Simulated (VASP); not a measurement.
# NdSbTe: how cutoff and mesh change the moments

How far do the magnetic moments of NdSbTe depend on cutoff and mesh? The starting structure is a computed structure from the Materials Project. The reference starts from antiferromagnetic moments, in one pattern that fits into this cell.

Calculated with VASP 6.6.1; Kohn-Sham DFT with plane waves and PAW; PBEsol.

**1. Starting point**

It takes space group P4/nmm (No. 129, tetragonal). The conventional cell has a = 4.343 Å, b = 4.343 Å, c = 9.599 Å, α = 90.00°, β = 90.00°, γ = 90.00°. Nearest to Nd lie 5 Te at 3.22 to 3.36 Å and 4 Sb at 3.42 Å. Nearest to Te lie 5 Nd at 3.22 to 3.36 Å. Nearest to Sb lie 4 Sb at 3.07 Å and 4 Nd at 3.42 Å. Farther neighbours and most contacts between anions are not listed.

As a file:

```cif
data_structure
_symmetry_space_group_name_H-M 'P 1'
_symmetry_Int_Tables_number 1
_cell_length_a 4.3426
_cell_length_b 4.3426
_cell_length_c 9.5988
_cell_angle_alpha 90.000
_cell_angle_beta 90.000
_cell_angle_gamma 90.000
_cell_volume 181.01
loop_
_atom_site_label
_atom_site_type_symbol
_atom_site_fract_x
_atom_site_fract_y
_atom_site_fract_z
_atom_site_occupancy
Nd1 Nd 0.50000 0.00000 0.27472 1
Nd2 Nd 0.00000 0.50000 0.72528 1
Te3 Te 0.50000 0.00000 0.62469 1
Te4 Te 0.00000 0.50000 0.37531 1
Sb5 Sb 0.50000 0.50000 0.00000 1
Sb6 Sb 0.00000 0.00000 0.00000 1
```

**2. Reference run**

INCAR reads:

```
SYSTEM = NdSbTe
PREC = Accurate
ENCUT = 410
EDIFF = 1E-06
NELM = 150
ISMEAR = 1
SIGMA = 0.15
LREAL = .FALSE.
ALGO = Normal
GGA = PS
NBANDS = 34
ISPIN = 2
MAGMOM = 3 -3 0 0 0 0
LMAXMIX = 6
AMIX = 0.2
BMIX = 1E-04
AMIX_MAG = 0.8
BMIX_MAG = 1E-04
LORBIT = 11
LWAVE = .FALSE.
LCHARG = .FALSE.
KPAR = 4
```

POSCAR reads:

```
NdSbTe
1.0
    4.3425607900      0.0000000000      0.0000000000
    0.0000000000      4.3425607900      0.0000000000
    0.0000000000      0.0000000000      9.5987662200
Nd Te Sb
2 2 2
Direct
    0.5000000000      0.0000000000      0.2747212500
    0.0000000000      0.5000000000      0.7252787500
    0.5000000000      0.0000000000      0.6246897300
    0.0000000000      0.5000000000      0.3753102700
    0.5000000000      0.5000000000      0.0000000000
    0.0000000000      0.0000000000      0.0000000000
```

KPOINTS reads:

```
Automatic mesh
0
Gamma
8 8 4
0 0 0
```

Potentials, in the order of the species: Nd, Te and Sb (PBE family, release 64).

Run with:

```console
mpirun -np 4 vasp_std
```

Log:

```text
[banner, memory and clock lines left out]
running    4 mpi-ranks, on    1 nodes
 distrk:  each k-point on    1 cores,    4 groups
 distr:  one band on    1 cores,    1 groups

 POSCAR found type information on POSCAR NdTeSb
 POSCAR found :  3 types and       6 ions
|                                                                             |
|               ----> ADVICE to this user running VASP <----                  |
|                                                                             |
|     You enforced a specific xc type in the INCAR file but a different       |
|     [... a line on the potential file left out ...]
|     I HOPE YOU KNOW WHAT YOU ARE DOING!                                     |
|                                                                             |

 LDA part: xc-table for (Slater+PW92), standard interpolation
 POSCAR, INCAR and KPOINTS ok, starting setup
 FFT: planning ... GRIDC
 FFT: planning ... GRID_SOFT
 FFT: planning ... GRID
 WAVECAR not read
 entering main loop
       N       E                     dE             d eps       ncg     rms          rms(c)
DAV:   1     0.525358778295E+03    0.52536E+03   -0.14618E+04  6344   0.217E+03
DAV:   2     0.805098055310E+02   -0.44485E+03   -0.43047E+03  7978   0.402E+02
DAV:   3    -0.207664618458E+02   -0.10128E+03   -0.95524E+02 10488   0.237E+02
DAV:   4    -0.343454827518E+02   -0.13579E+02   -0.12838E+02 11868   0.100E+02
DAV:   5    -0.358664451867E+02   -0.15210E+01   -0.14539E+01 11622   0.254E+01    0.410E+01
DAV:   6    -0.438417213194E+02   -0.79753E+01   -0.40374E+01 11918   0.735E+01    0.697E+01
DAV:   7    -0.359648023813E+02    0.78769E+01   -0.12921E+01 11516   0.769E+01    0.376E+01
DAV:   8    -0.362970316652E+02   -0.33223E+00   -0.37224E+00 12078   0.137E+01    0.275E+01
DAV:   9    -0.365101196747E+02   -0.21309E+00   -0.13945E+00 11624   0.109E+01    0.157E+01
DAV:  10    -0.366687484705E+02   -0.15863E+00   -0.36774E-01 11790   0.596E+00    0.108E+01
DAV:  11    -0.365665772862E+02    0.10217E+00   -0.21277E-01 11944   0.528E+00    0.605E+00
DAV:  12    -0.365115793445E+02    0.54998E-01   -0.68296E-02 12204   0.364E+00    0.489E+00
DAV:  13    -0.364870129042E+02    0.24566E-01   -0.14575E-02 12192   0.178E+00    0.337E+00
DAV:  14    -0.364589413929E+02    0.28072E-01   -0.49884E-02 11974   0.340E+00    0.214E+00
[...]
DAV:  18    -0.364525036707E+02    0.37103E-03   -0.21080E-03 12192   0.600E-01    0.346E-01
DAV:  19    -0.364527364638E+02   -0.23279E-03   -0.49367E-04 10862   0.414E-01    0.757E-02
DAV:  20    -0.364528858051E+02   -0.14934E-03   -0.22776E-04 12128   0.256E-01    0.129E-01
DAV:  21    -0.364528449018E+02    0.40903E-04   -0.57737E-05 10160   0.979E-02    0.112E-01
DAV:  22    -0.364528153454E+02    0.29556E-04   -0.32545E-05 11404   0.113E-01    0.553E-02
DAV:  23    -0.364528067367E+02    0.86087E-05   -0.11990E-05  9716   0.544E-02    0.346E-02
DAV:  24    -0.364528042015E+02    0.25352E-05   -0.12657E-06  5668   0.338E-02    0.146E-02
DAV:  25    -0.364528037411E+02    0.46033E-06   -0.88798E-07  5446   0.188E-02
   1 F= -.36452804E+02 E0= -.36477536E+02  d E =0.741966E-01  mag=    -0.0000
```

Wall time 2.8 min (4 MPI ranks of Intel Xeon Platinum 8488C (Sapphire Rapids), shared host); peak memory 2 GiB; 11 min of CPU time.

Lines that name or quote the potential files are left out of all logs, and their timing lines are given in words.

Parts of OUTCAR (step 2):

```text
ion  position               nearest neighbor table
   1  0.500  0.000  0.275-   4 3.22   4 3.22   4 3.22   4 3.22   3 3.36   5 3.42   6 3.42   6 3.42
                             5 3.42
   2  0.000  0.500  0.725-   3 3.22   3 3.22   3 3.22   3 3.22   4 3.36   6 3.42   6 3.42   5 3.42
                             5 3.42
   3  0.500  0.000  0.625-   2 3.22   2 3.22   2 3.22   2 3.22   1 3.36
   4  0.000  0.500  0.375-   1 3.22   1 3.22   1 3.22   1 3.22   2 3.36
   5  0.500  0.500  0.000-   6 3.07   6 3.07   6 3.07   6 3.07   2 3.42   2 3.42   1 3.42   1 3.42

  LATTYP: Found a simple tetragonal cell.
 ALAT       =     4.3425607900
 C/A-ratio  =     2.2103930570

 Subroutine GETGRP returns: Found 16 space group operations
 (whereof  8 operations were pure point group operations)

The static configuration has the point symmetry D_2d.
 The point group associated with its full space group is D_4h.

 Found     45 irreducible k-points:

   k-points           NKPTS =     45   k-points in BZ     NKDIM =     45   number of bands    NBANDS=     34

   dimension x,y,z NGX =    30 NGY =   30 NGZ =   64
   dimension x,y,z NGXF=    60 NGYF=   60 NGZF=  128

   ENCUT  =  410.0 eV  30.13 Ry    5.49 a.u.   7.17  7.17 15.85*2*pi/ulx,y,z

   NELECT =      50.0000    total number of electrons

 k-points in reciprocal lattice and weights: Automatic mesh
   0.00000000  0.00000000  0.00000000       0.004
   0.12500000  0.00000000  0.00000000       0.016
   0.25000000  0.00000000  0.00000000       0.016
   0.37500000  0.00000000  0.00000000       0.016
   0.50000000  0.00000000  0.00000000       0.008
   0.12500000  0.12500000  0.00000000       0.016
   0.25000000  0.12500000  0.00000000       0.031
   0.37500000  0.12500000  0.00000000       0.031
   0.50000000  0.12500000  0.00000000       0.016
[...]
0.50000000  0.37500000  0.50000000       0.016
   0.50000000  0.50000000  0.50000000       0.004

 average (electrostatic) potential at core
       1 -55.0367       2 -55.0367       3 -87.3807       4 -87.3807       5 -86.0869
       6 -86.0869

 E-fermi :   5.9615

 spin component 1
 k-point     1 :       0.0000    0.0000    0.0000
  band No.  band energies     occupation
    ...
     21       5.5052      1.00007
     22       5.7319      1.02625
     23       5.8358      0.99919
     24       5.8358      0.99919
     25       5.8906      0.85459
     26       6.2114     -0.02006
     27       6.2368     -0.01311
     28       6.4365     -0.00004
     29       6.4365     -0.00004
     30       6.7898     -0.00000
    ...

 k-point     2 :       0.1250    0.0000    0.0000
  band No.  band energies     occupation
    ...
     21       5.6235      1.00324
     22       5.7438      1.02976
     23       5.7710      1.03516
     24       5.8289      1.00860
     25       5.9371      0.63600
     26       6.1406     -0.03530
     27       6.2637     -0.00763
     28       6.3336     -0.00126
     29       6.5304     -0.00000
     30       7.1427     -0.00000
    ...

 k-point     3 :       0.2500    0.0000    0.0000
  band No.  band energies     occupation
    ...
     21       5.5304      1.00019
     22       5.6852      1.01287
     23       5.7613      1.03385
     24       5.8045      1.02933
     25       5.8593      0.95322
     26       6.0857      0.00318
     27       6.2059     -0.02173
     28       6.3144     -0.00218
     29       6.5380     -0.00000
     30       7.6433     -0.00000
    ...

 k-point     4 :       0.3750    0.0000    0.0000
  band No.  band energies     occupation
    ...
     21       5.2313      1.00000
     22       5.4231      1.00000
     23       5.7326      1.02647
     24       5.7411      1.02898
     25       5.7943      1.03331
     26       6.0848      0.00457
     27       6.1411     -0.03534
     28       6.3008     -0.00314
     29       6.4475     -0.00002
     30       6.6097     -0.00000
    ...

 k-point     5 :       0.5000    0.0000    0.0000
  band No.  band energies     occupation
    ...
     22       5.3010      1.00000
     23       5.7023      1.01735
     24       5.7852      1.03506
     25       5.8445      0.98470
     26       5.9360      0.64185
     27       6.0157      0.21541
     28       6.1548     -0.03489
     29       6.2327     -0.01414
     30       6.3908     -0.00020
     31       6.5672     -0.00000
    ...

 k-point     6 :       0.1250    0.1250    0.0000
  band No.  band energies     occupation
    ...
     21       5.6857      1.01298
     22       5.7341      1.02692
     23       5.7690      1.03497
     24       5.8013      1.03083
     25       5.9196      0.72665
     26       6.0957     -0.01040
     27       6.1843     -0.02832
     28       6.4368     -0.00004
     29       6.5436     -0.00000
     30       7.3896     -0.00000
    ...

  Total       -3.1087213     -3.1087213     -4.1981475      0.0000000      0.0000000      0.0000000
  in kB      -27.5159896    -27.5159896    -37.1587458      0.0000000      0.0000000      0.0000000
  external PRESSURE =     -30.7302417 kB  Pullay stress =       0.0000000 kB

  energy-cutoff  :      410.00
  volume of cell :      181.01
      direct lattice vectors                 reciprocal lattice vectors
     4.342560790  0.000000000  0.000000000     0.230278872  0.000000000  0.000000000
     0.000000000  4.342560790  0.000000000     0.000000000  0.230278872  0.000000000
     0.000000000  0.000000000  9.598766220     0.000000000  0.000000000  0.104180056

 POSITION                                       TOTAL-FORCE (eV/Angst)
 -----------------------------------------------------------------------------------
      2.17128      0.00000      2.63699        -0.000000      0.000000      0.184033
      0.00000      2.17128      6.96178        -0.000000      0.000000     -0.184033
      2.17128      0.00000      5.99625         0.000000      0.000000      0.209013
      0.00000      2.17128      3.60252         0.000000      0.000000     -0.209013
      2.17128      2.17128      0.00000         0.000000     -0.000000      0.000000
      0.00000      0.00000      0.00000         0.000000      0.000000      0.000000
 -----------------------------------------------------------------------------------
    total drift:                                0.000000      0.000000      0.000000

  FREE ENERGIE OF THE ION-ELECTRON SYSTEM (eV)
  ---------------------------------------------------
  free  energy   TOTEN  =       -36.4528037411 eV

  energy  without entropy=      -36.5270003253  energy(sigma->0) =      -36.47753594

 total charge
# of ion       s       p       d       f       tot
--------------------------------------------------
    1        1.964   5.392   0.458   3.232  11.047
    2        1.964   5.392   0.458   3.232  11.047
    3        1.355   2.061   0.018   0.000   3.434
    4        1.355   2.061   0.018   0.000   3.434
    5        1.179   1.209   0.031   0.000   2.419
    6        1.179   1.209   0.031   0.000   2.419
--------------------------------------------------
tot          8.998  17.323   1.014   6.463  33.799

 magnetization (x)
# of ion       s       p       d       f       tot
--------------------------------------------------
    1       -0.012  -0.117   0.046   3.119   3.036
    2        0.012   0.117  -0.046  -3.119  -3.036
    3        0.002   0.045  -0.002   0.000   0.045
    4       -0.002  -0.045   0.002   0.000  -0.045
    5        0.000   0.000   0.000   0.000   0.000
    6        0.000   0.000   0.000   0.000   0.000
--------------------------------------------------
tot          0.000   0.000   0.000   0.000   0.000

[... 1 further part left out ...]
```

Without U or exact exchange the f electrons of Nd come out too delocalised, which can shrink the cell and pin f bands at the Fermi level. The PAW data sets were made with PBE, which is usual practice but a small mismatch for other functionals. At this level the cell is under a tension of 3.1 GPa, so at these settings it is away from equilibrium.

Reference: the moments inside the Nd spheres have a mean size of 3.04 μB, and the cell carries 0.00 μB, with no gap.

**3. Run with a 4×4×2 mesh**

Against step 2 the input has a 4×4×2 mesh.

INCAR is that of step 2.

POSCAR is that of step 2.

KPOINTS reads:

```
Automatic mesh
0
Gamma
4 4 2
0 0 0
```

Run with:

```console
mpirun -np 4 vasp_std
```

Log:

```text
[banner, memory and clock lines left out]
running    4 mpi-ranks, on    1 nodes
[...]
[... a notice as in an earlier step ...]

 LDA part: xc-table for (Slater+PW92), standard interpolation
 POSCAR, INCAR and KPOINTS ok, starting setup
[...]
entering main loop
       N       E                     dE             d eps       ncg     rms          rms(c)
DAV:   1     0.522571173556E+03    0.52257E+03   -0.14764E+04  1704   0.218E+03
DAV:   2     0.776319014657E+02   -0.44494E+03   -0.43076E+03  2134   0.401E+02
DAV:   3    -0.219376842593E+02   -0.99570E+02   -0.93990E+02  2850   0.235E+02
DAV:   4    -0.343914715499E+02   -0.12454E+02   -0.11725E+02  3154   0.948E+01
[...]
DAV:  22    -0.364601611627E+02    0.16034E-04   -0.29124E-05  3112   0.779E-02    0.487E-02
DAV:  23    -0.364601561345E+02    0.50282E-05   -0.44108E-06  2120   0.384E-02    0.263E-02
DAV:  24    -0.364601556777E+02    0.45677E-06   -0.72834E-07  1496   0.190E-02
   1 F= -.36460156E+02 E0= -.36482788E+02  d E =0.678975E-01  mag=    -0.0000
```

Wall time 67 s (4 MPI ranks); peak memory 1.3 GiB; 4.4 min of CPU time.

From OUTCAR (step 3):

```text
  Total       -3.2415725     -3.2415725     -4.3213047      0.0000000     -0.0000000      0.0000000
  in kB      -28.6918857    -28.6918857    -38.2488379      0.0000000     -0.0000000      0.0000000
  external PRESSURE =     -31.8775364 kB  Pullay stress =       0.0000000 kB

 POSITION                                       TOTAL-FORCE (eV/Angst)
 -----------------------------------------------------------------------------------
      2.17128      0.00000      2.63699        -0.000000      0.000000      0.110729
      0.00000      2.17128      6.96178        -0.000000      0.000000     -0.110729
      2.17128      0.00000      5.99625         0.000000     -0.000000      0.209782
      0.00000      2.17128      3.60252         0.000000      0.000000     -0.209782
      2.17128      2.17128      0.00000         0.000000     -0.000000      0.000000
      0.00000      0.00000      0.00000         0.000000      0.000000      0.000000
 -----------------------------------------------------------------------------------
    total drift:                                0.000000      0.000000      0.000000

  FREE ENERGIE OF THE ION-ELECTRON SYSTEM (eV)
  ---------------------------------------------------
  free  energy   TOTEN  =       -36.4601556777 eV

  energy  without entropy=      -36.5280532168  energy(sigma->0) =      -36.48278819

 magnetization (x)
# of ion       s       p       d       f       tot
--------------------------------------------------
    1       -0.012  -0.117   0.048   3.120   3.039
    2        0.012   0.117  -0.048  -3.120  -3.039
    3        0.002   0.047  -0.002   0.000   0.047
    4       -0.002  -0.047   0.002   0.000  -0.047
    5        0.000   0.000   0.000   0.000   0.000
    6        0.000   0.000   0.000   0.000   0.000
--------------------------------------------------
tot          0.000   0.000  -0.000   0.000   0.000

[... 1 part as in an earlier step ...]

[... 2 further parts left out ...]
[key lines of the parts left out:]
E-fermi :   5.9378
```

A 4×4×2 mesh: the moments inside the Nd spheres have a mean size of 3.04 μB, and the cell carries 0.00 μB, with no gap.

**4. Run with a 10×10×6 mesh**

Against step 2 the input has a 10×10×6 mesh.

INCAR is that of step 3.

POSCAR is that of step 3.

KPOINTS reads:

```
Automatic mesh
0
Gamma
10 10 6
0 0 0
```

Run with:

```console
mpirun -np 4 vasp_std
```

Log:

```text
[... set-up lines as in an earlier step ...]
 entering main loop
       N       E                     dE             d eps       ncg     rms          rms(c)
DAV:   1     0.520054397189E+03    0.52005E+03   -0.14604E+04 11872   0.217E+03
DAV:   2     0.784279977677E+02   -0.44163E+03   -0.42796E+03 15098   0.402E+02
DAV:   3    -0.215957356815E+02   -0.10002E+03   -0.94360E+02 19902   0.234E+02
DAV:   4    -0.344227001116E+02   -0.12827E+02   -0.12106E+02 22076   0.971E+01
[...]
DAV:  23    -0.364463590214E+02    0.61101E-05   -0.92106E-06 17444   0.467E-02    0.302E-02
DAV:  24    -0.364463571600E+02    0.18613E-05   -0.12304E-06 10512   0.319E-02    0.117E-02
DAV:  25    -0.364463571644E+02   -0.43219E-08   -0.60135E-07  9782   0.133E-02
   1 F= -.36446357E+02 E0= -.36470689E+02  d E =0.729968E-01  mag=    -0.0000
```

Elapsed: 5.1 min, on 4 MPI ranks; peak memory 2.8 GiB.

(Part 1 of 2 ends here.)

[Lines on the potential files, build, host, timing and source positions are cut from VASP's logs without a mark.]

[Logs are printed without paths, hosts, clocks, repeated set-up lines and the standing remarks that a program may print on its own settings, such as how far it seeks lower states.]

[Hosts, paths, dates, database ids (printed as entryN), source tags and the programs' standing remarks are cut or masked in the printed files.]
